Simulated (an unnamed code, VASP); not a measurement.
## Sc in two plane-wave programs

Aim: how closely do two programs agree when they are given the same cell, functional and k mesh? The cell is taken from a series of runs on this material, whose earlier steps may have relaxed, scaled, displaced or heated it; both programs get it as it stands.

Main program and level: unnamed code; plane waves, with VASP 6.6.1 beside it; PBEsol.

### Step 1. The starting structure

It takes space group P6_3/mmc (No. 194, hexagonal). The conventional cell has a = 3.267 Å, b = 3.267 Å, c = 5.062 Å, α = 90.00°, β = 90.00°, γ = 120.00°. Nearest to Sc lie 12 Sc at 3.16 to 3.27 Å.

Structure file:

```
Sc
1.0
     3.26726    0.00000    0.00000
    -1.63363    2.82953    0.00000
     0.00000    0.00000    5.06167
Sc
2
Direct
  0.33333 0.66667 0.25000
  0.66667 0.33333 0.75000
```

### Step 2. VASP: zone-centre phonons, PBEsol

Second derivatives magnify differences that forces hide, and they need a tight electronic threshold.

Lines of VASP's logs that name or quote its potential files are left out.

INCAR

```
SYSTEM = Sc
PREC = Accurate
ENCUT = 500
EDIFF = 1E-08
NELM = 120
ISMEAR = 1
SIGMA = 0.2
LREAL = .FALSE.
ALGO = Normal
GGA = PS
NBANDS = 17
LASPH = .TRUE.
LORBIT = 11
LWAVE = .FALSE.
LCHARG = .FALSE.
ISIF = 2
IBRION = 8
GGA_COMPAT = .FALSE.
KPAR = 2
```

POSCAR

```
Sc
1.0
    3.2672625147      0.0000000000      0.0000000000
   -1.6336312574      2.8295323386      0.0000000000
    0.0000000000      0.0000000000      5.0616718268
Sc
2
Direct
    0.3333333333      0.6666666667      0.2500000000
    0.6666666667      0.3333333333      0.7500000000
```

KPOINTS

```
Automatic mesh
0
Gamma
15 15 8
0 0 0
```

PAW data sets: Sc_sv (PBE family, release 64).

On the command line:

```console
$ mpirun -np 2 vasp_std
```

Numbers of over 12 decimals in the logs are rounded to 6 here.

What it wrote:

```text
[banner, memory and clock lines left out]
running    2 mpi-ranks, on    1 nodes
 distrk:  each k-point on    1 cores,    2 groups
 distr:  one band on    1 cores,    1 groups

 POSCAR found type information on POSCAR Sc
 POSCAR found :  1 types and       2 ions
|                                                                             |
|               ----> ADVICE to this user running VASP <----                  |
|                                                                             |
|     You enforced a specific xc type in the INCAR file but a different       |
|     [... a line on the potential file left out ...]
|     I HOPE YOU KNOW WHAT YOU ARE DOING!                                     |
|                                                                             |

 LDA part: xc-table for (Slater+PW92), standard interpolation
 POSCAR, INCAR and KPOINTS ok, starting setup
 FFT: planning ... GRIDC
 FFT: planning ... GRID_SOFT
 FFT: planning ... GRID
 WAVECAR not read
 entering main loop
       N       E                     dE             d eps       ncg     rms          rms(c)
DAV:   1     0.351525476728E+03    0.35153E+03   -0.10953E+04  4606   0.134E+03
DAV:   2     0.461218076574E+01   -0.34691E+03   -0.34143E+03  5702   0.570E+02
DAV:   3    -0.143738875598E+02   -0.18986E+02   -0.18429E+02  7576   0.159E+02
DAV:   4    -0.146742500539E+02   -0.30036E+00   -0.29795E+00  6658   0.192E+01
DAV:   5    -0.146786362867E+02   -0.43862E-02   -0.43771E-02  7814   0.235E+00    0.834E+00
DAV:   6    -0.133959007614E+02    0.12827E+01   -0.28735E+00  5930   0.200E+01    0.250E+00
DAV:   7    -0.132230723636E+02    0.17283E+00   -0.73747E-01  6086   0.922E+00    0.826E-01
DAV:   8    -0.132115509160E+02    0.11521E-01   -0.26978E-02  6200   0.221E+00    0.240E-01
DAV:   9    -0.132102498474E+02    0.13011E-02   -0.67921E-03  6386   0.907E-01    0.172E-02
DAV:  10    -0.132102659304E+02   -0.16083E-04   -0.91358E-05  7329   0.136E-01    0.704E-03
DAV:  11    -0.132102632551E+02    0.26753E-05   -0.24683E-06  7294   0.188E-02    0.184E-03
DAV:  12    -0.132102646697E+02   -0.14146E-05   -0.31613E-07  7579   0.574E-03    0.893E-04
DAV:  13    -0.132102642973E+02    0.37238E-06   -0.23958E-08  5074   0.183E-03    0.751E-05
DAV:  14    -0.132102643287E+02   -0.31373E-07   -0.14285E-09  3759   0.879E-04    0.352E-05
DAV:  15    -0.132102643338E+02   -0.50873E-08   -0.56250E-10  3522   0.427E-04
   1 F= -.13210264E+02 E0= -.13209042E+02  d E =-.366735E-02
 Linear response reoptimize wavefunctions to high precision
DAV:   1    -0.132102643364E+02   -0.25875E-08   -0.27229E-10  3629   0.398E-04
DAV:   2    -0.132102643364E+02    0.19554E-10   -0.13322E-10  3395   0.217E-04
 Linear response DOF=           2
 Linear response progress:
  Degree of freedom:   1/  2
       N       E                     dE             d eps       ncg     rms          rms(c)
RMM:   1    -0.742437817716E+00   -0.74244E+00   -0.65968E+01 19360   0.217E+02
RMM:   2    -0.739216702189E+00    0.32211E-02   -0.14198E-01 28235   0.456E+00    0.118E-01
RMM:   3    -0.738784205054E+00    0.43250E-03   -0.13611E-02 33016   0.105E+00    0.394E-02
RMM:   4    -0.737923909598E+00    0.86030E-03   -0.14075E-03 37628   0.278E-01    0.199E-02
RMM:   5    -0.737671025479E+00    0.25288E-03   -0.14652E-04 39288   0.945E-02    0.106E-02
RMM:   6    -0.737676658311E+00   -0.56328E-05   -0.20899E-05 34734   0.367E-02    0.537E-03
RMM:   7    -0.737760441164E+00   -0.83783E-04   -0.78767E-06 38578   0.241E-02    0.250E-03
RMM:   8    -0.737849019866E+00   -0.88579E-04   -0.31346E-06 39453   0.120E-02    0.515E-04
RMM:   9    -0.737861397513E+00   -0.12378E-04   -0.20395E-06 39802   0.728E-03    0.110E-04
RMM:  10    -0.737855140798E+00    0.62567E-05   -0.20018E-06 39085   0.594E-03    0.111E-04
RMM:  11    -0.737860443290E+00   -0.53025E-05   -0.18396E-06 38722   0.546E-03    0.246E-05
RMM:  12    -0.737859521921E+00    0.92137E-06   -0.15838E-06 39824   0.534E-03    0.189E-05
RMM:  13    -0.737859910486E+00   -0.38857E-06   -0.13184E-06 39750   0.522E-03    0.797E-06
RMM:  14    -0.737860151244E+00   -0.24076E-06   -0.10225E-06 41074   0.520E-03    0.691E-06
[...]
RMM:  30    -0.737860117622E+00    0.45077E-08   -0.34062E-07 49260   0.519E-03    0.113E-06
RMM:  31    -0.737860116113E+00    0.15091E-08   -0.34540E-07 49274   0.519E-03    0.121E-06
RMM:  32    -0.737860122588E+00   -0.64756E-08   -0.33608E-07 49903   0.519E-03    0.370E-07
RMM:  33    -0.737860124171E+00   -0.15827E-08   -0.33969E-07 49917   0.519E-03    0.168E-07
RMM:  34    -0.737860123546E+00    0.62470E-09   -0.33210E-07 50173   0.519E-03    0.258E-07
RMM:  35    -0.737860123477E+00    0.69018E-10   -0.33688E-07 50184   0.519E-03    0.251E-07
RMM:  36    -0.737860123438E+00    0.38958E-10   -0.32914E-07 50497   0.519E-03    0.276E-07
RMM:  37    -0.737860123394E+00    0.44543E-10   -0.33248E-07 50531   0.519E-03    0.283E-07
 first order change of Fermi-energy   0.19170E-04
 force on displaced ion       1 direction 1 :  -1.542  -0.000   0.000
 Linear response progress:
  Degree of freedom:   2/  2
       N       E                     dE             d eps       ncg     rms          rms(c)
RMM:   1    -0.808579618572E+00   -0.80858E+00   -0.66527E+01  6613   0.219E+02
RMM:   2    -0.806577734673E+00    0.20019E-02   -0.15021E-01  9713   0.461E+00    0.136E-01
RMM:   3    -0.807043974853E+00   -0.46624E-03   -0.11359E-02 11145   0.100E+00    0.490E-02
RMM:   4    -0.805998709096E+00    0.10453E-02   -0.13590E-03 12054   0.293E-01    0.159E-02
RMM:   5    -0.805851351502E+00    0.14736E-03   -0.16651E-04 13934   0.865E-02    0.122E-02
RMM:   6    -0.805815530292E+00    0.35821E-04   -0.31388E-05 11997   0.357E-02    0.769E-03
RMM:   7    -0.805783491199E+00    0.32039E-04   -0.98426E-06 13871   0.243E-02    0.214E-03
RMM:   8    -0.805804284510E+00   -0.20793E-04   -0.54230E-06 13086   0.123E-02    0.723E-04
RMM:   9    -0.805815435944E+00   -0.11151E-04   -0.26344E-06 13468   0.792E-03    0.292E-04
RMM:  10    -0.805821546863E+00   -0.61109E-05   -0.18798E-06 13317   0.596E-03    0.164E-04
RMM:  11    -0.805828390823E+00   -0.68440E-05   -0.15279E-06 12985   0.567E-03    0.354E-05
RMM:  12    -0.805827599668E+00    0.79115E-06   -0.10124E-06 13592   0.548E-03    0.180E-05
RMM:  13    -0.805827697198E+00   -0.97530E-07   -0.98558E-07 13544   0.549E-03    0.872E-06
RMM:  14    -0.805827864158E+00   -0.16696E-06   -0.79925E-07 14162   0.550E-03    0.340E-06
[...]
RMM:  20    -0.805827917947E+00   -0.19808E-07   -0.66708E-07 15569   0.551E-03    0.440E-07
RMM:  21    -0.805827911355E+00    0.65919E-08   -0.64090E-07 15283   0.553E-03    0.395E-07
RMM:  22    -0.805827909979E+00    0.13758E-08   -0.62994E-07 15730   0.552E-03    0.443E-07
RMM:  23    -0.805827907743E+00    0.22364E-08   -0.59875E-07 15644   0.554E-03    0.802E-07
RMM:  24    -0.805827904602E+00    0.31410E-08   -0.58444E-07 16004   0.553E-03    0.942E-07
RMM:  25    -0.805827903073E+00    0.15282E-08   -0.55422E-07 15959   0.554E-03    0.119E-06
RMM:  26    -0.805827900515E+00    0.25587E-08   -0.53192E-07 16237   0.553E-03    0.122E-06
RMM:  27    -0.805827895554E+00    0.49609E-08   -0.50142E-07 16183   0.554E-03    0.108E-06
 first order change of Fermi-energy   0.77629E-04
 force on displaced ion       1 direction 3 :  -0.000   0.000  -4.754
 Linear response finished
```

From OUTCAR (step 2):

```text
ion  position               nearest neighbor table
   1  0.333  0.667  0.250-   2 3.16   2 3.16   2 3.16   2 3.16   2 3.16   2 3.16
   2  0.667  0.333  0.750-   1 3.16   1 3.16   1 3.16   1 3.16   1 3.16   1 3.16

  LATTYP: Found a hexagonal cell.
 ALAT       =     3.2672625147
 C/A-ratio  =     1.5492087961

 Subroutine GETGRP returns: Found 24 space group operations
 (whereof 12 operations were pure point group operations)

The static configuration has the point symmetry D_3d.
 The point group associated with its full space group is D_6h.

 Found    135 irreducible k-points:

   k-points           NKPTS =    135   k-points in BZ     NKDIM =    135   number of bands    NBANDS=     17

   dimension x,y,z NGX =    24 NGY =   24 NGZ =   40
   dimension x,y,z NGXF=    48 NGYF=   48 NGZF=   80

   ENCUT  =  500.0 eV  36.75 Ry    6.06 a.u.   5.96  5.96  9.23*2*pi/ulx,y,z

   NELECT =      22.0000    total number of electrons

 k-points in reciprocal lattice and weights: Automatic mesh
   0.00000000  0.00000000  0.00000000       0.001
   0.06666667  0.00000000  0.00000000       0.003
   0.13333333  0.00000000  0.00000000       0.003
   0.20000000  0.00000000  0.00000000       0.003
   0.26666667  0.00000000  0.00000000       0.003
   0.33333333  0.00000000  0.00000000       0.003
   0.40000000  0.00000000  0.00000000       0.003
   0.46666667  0.00000000  0.00000000       0.003
   0.06666667  0.06666667  0.00000000       0.003
[...]
0.33333333  0.26666667  0.50000000       0.007
   0.33333333  0.33333333  0.50000000       0.001

 average (electrostatic) potential at core
       1 -46.6268       2 -46.6268

  Total        0.1705866      0.1705866      0.1715485     -0.0000000      0.0000000     -0.0000000
  in kB        5.8406722      5.8406722      5.8736078     -0.0000000      0.0000000     -0.0000000
  external PRESSURE =       5.8516507 kB  Pullay stress =       0.0000000 kB

  energy-cutoff  :      500.00
  volume of cell :       46.79
      direct lattice vectors                 reciprocal lattice vectors
     3.267262515  0.000000000  0.000000000     0.306066622  0.176707646  0.000000000
    -1.633631257  2.829532339  0.000000000     0.000000000  0.353415293  0.000000000
     0.000000000  0.000000000  5.061671827     0.000000000  0.000000000  0.197563184

 POSITION                                       TOTAL-FORCE (eV/Angst)
 -----------------------------------------------------------------------------------
     -0.00000      1.88635      1.26542         0.000000      0.000000      0.000000
      1.63363      0.94318      3.79625        -0.000000     -0.000000      0.000000
 -----------------------------------------------------------------------------------
    total drift:                               -0.000000      0.000000     -0.000000

 Eigenvectors and eigenvalues of the dynamical matrix
 ----------------------------------------------------

   1 f  =    7.189669 THz    45.174023 2PiTHz  239.821545 cm-1    29.734069 meV
             X         Y         Z           dx          dy          dz
     -0.000000  1.886355  1.265418     0.000000    0.000000    0.707107
      1.633631  0.943177  3.796254    -0.000000   -0.000000   -0.707107

   2 f  =    4.094052 THz    25.723690 2PiTHz  136.562891 cm-1    16.931633 meV
             X         Y         Z           dx          dy          dz
     -0.000000  1.886355  1.265418     0.317565   -0.631785   -0.000000
      1.633631  0.943177  3.796254    -0.317565    0.631785   -0.000000

   3 f  =    4.094052 THz    25.723690 2PiTHz  136.562891 cm-1    16.931633 meV
             X         Y         Z           dx          dy          dz
     -0.000000  1.886355  1.265418     0.631785    0.317565    0.000000
      1.633631  0.943177  3.796254    -0.631785   -0.317565    0.000000

   4 f  =    0.000000 THz     0.000000 2PiTHz    0.000003 cm-1     0.000000 meV
             X         Y         Z           dx          dy          dz
     -0.000000  1.886355  1.265418     0.013464    0.547894   -0.446801
      1.633631  0.943177  3.796254     0.013464    0.547894   -0.446801

   5 f  =    0.000000 THz     0.000000 2PiTHz    0.000001 cm-1     0.000000 meV
             X         Y         Z           dx          dy          dz
     -0.000000  1.886355  1.265418     0.706971   -0.008358    0.011054
      1.633631  0.943177  3.796254     0.706971   -0.008358    0.011054

   6 f/i=    0.000000 THz     0.000001 2PiTHz    0.000004 cm-1     0.000000 meV
             X         Y         Z           dx          dy          dz
     -0.000000  1.886355  1.265418    -0.003284    0.446926    0.547947
      1.633631  0.943177  3.796254    -0.003284    0.446926    0.547947

 ELASTIC MODULI CONTR FROM IONIC RELAXATION (kBar)
 Direction    XX          YY          ZZ          XY          YZ          ZX
 --------------------------------------------------------------------------------
 XX         -72.9304     72.9304     -0.0000      0.0000      0.0000     -0.0000
 YY          72.9304    -72.9304      0.0000      0.0000      0.0000     -0.0000
 ZZ          -0.0000      0.0000     -0.0000      0.0000      0.0000      0.0000
 XY           0.0000      0.0000      0.0000    -72.9304      0.0000     -0.0000
 YZ           0.0000      0.0000      0.0000      0.0000      0.0000      0.0000
 ZX          -0.0000     -0.0000     -0.0000     -0.0000      0.0000     -0.0000
 --------------------------------------------------------------------------------
```

[end of part 1 of 2]

[Lines on the potential files, build, host, timing and source positions are cut from VASP's logs without a mark.]

[Logs are printed without paths, hosts, clocks, repeated set-up lines and the standing remarks that a program may print on its own settings, such as how far it seeks lower states.]

[Hosts, paths, dates, database ids (printed as entryN), source tags and the programs' standing remarks are cut or masked in the printed files.]

[VASP runs that did not converge can be left out without a line of their own.]
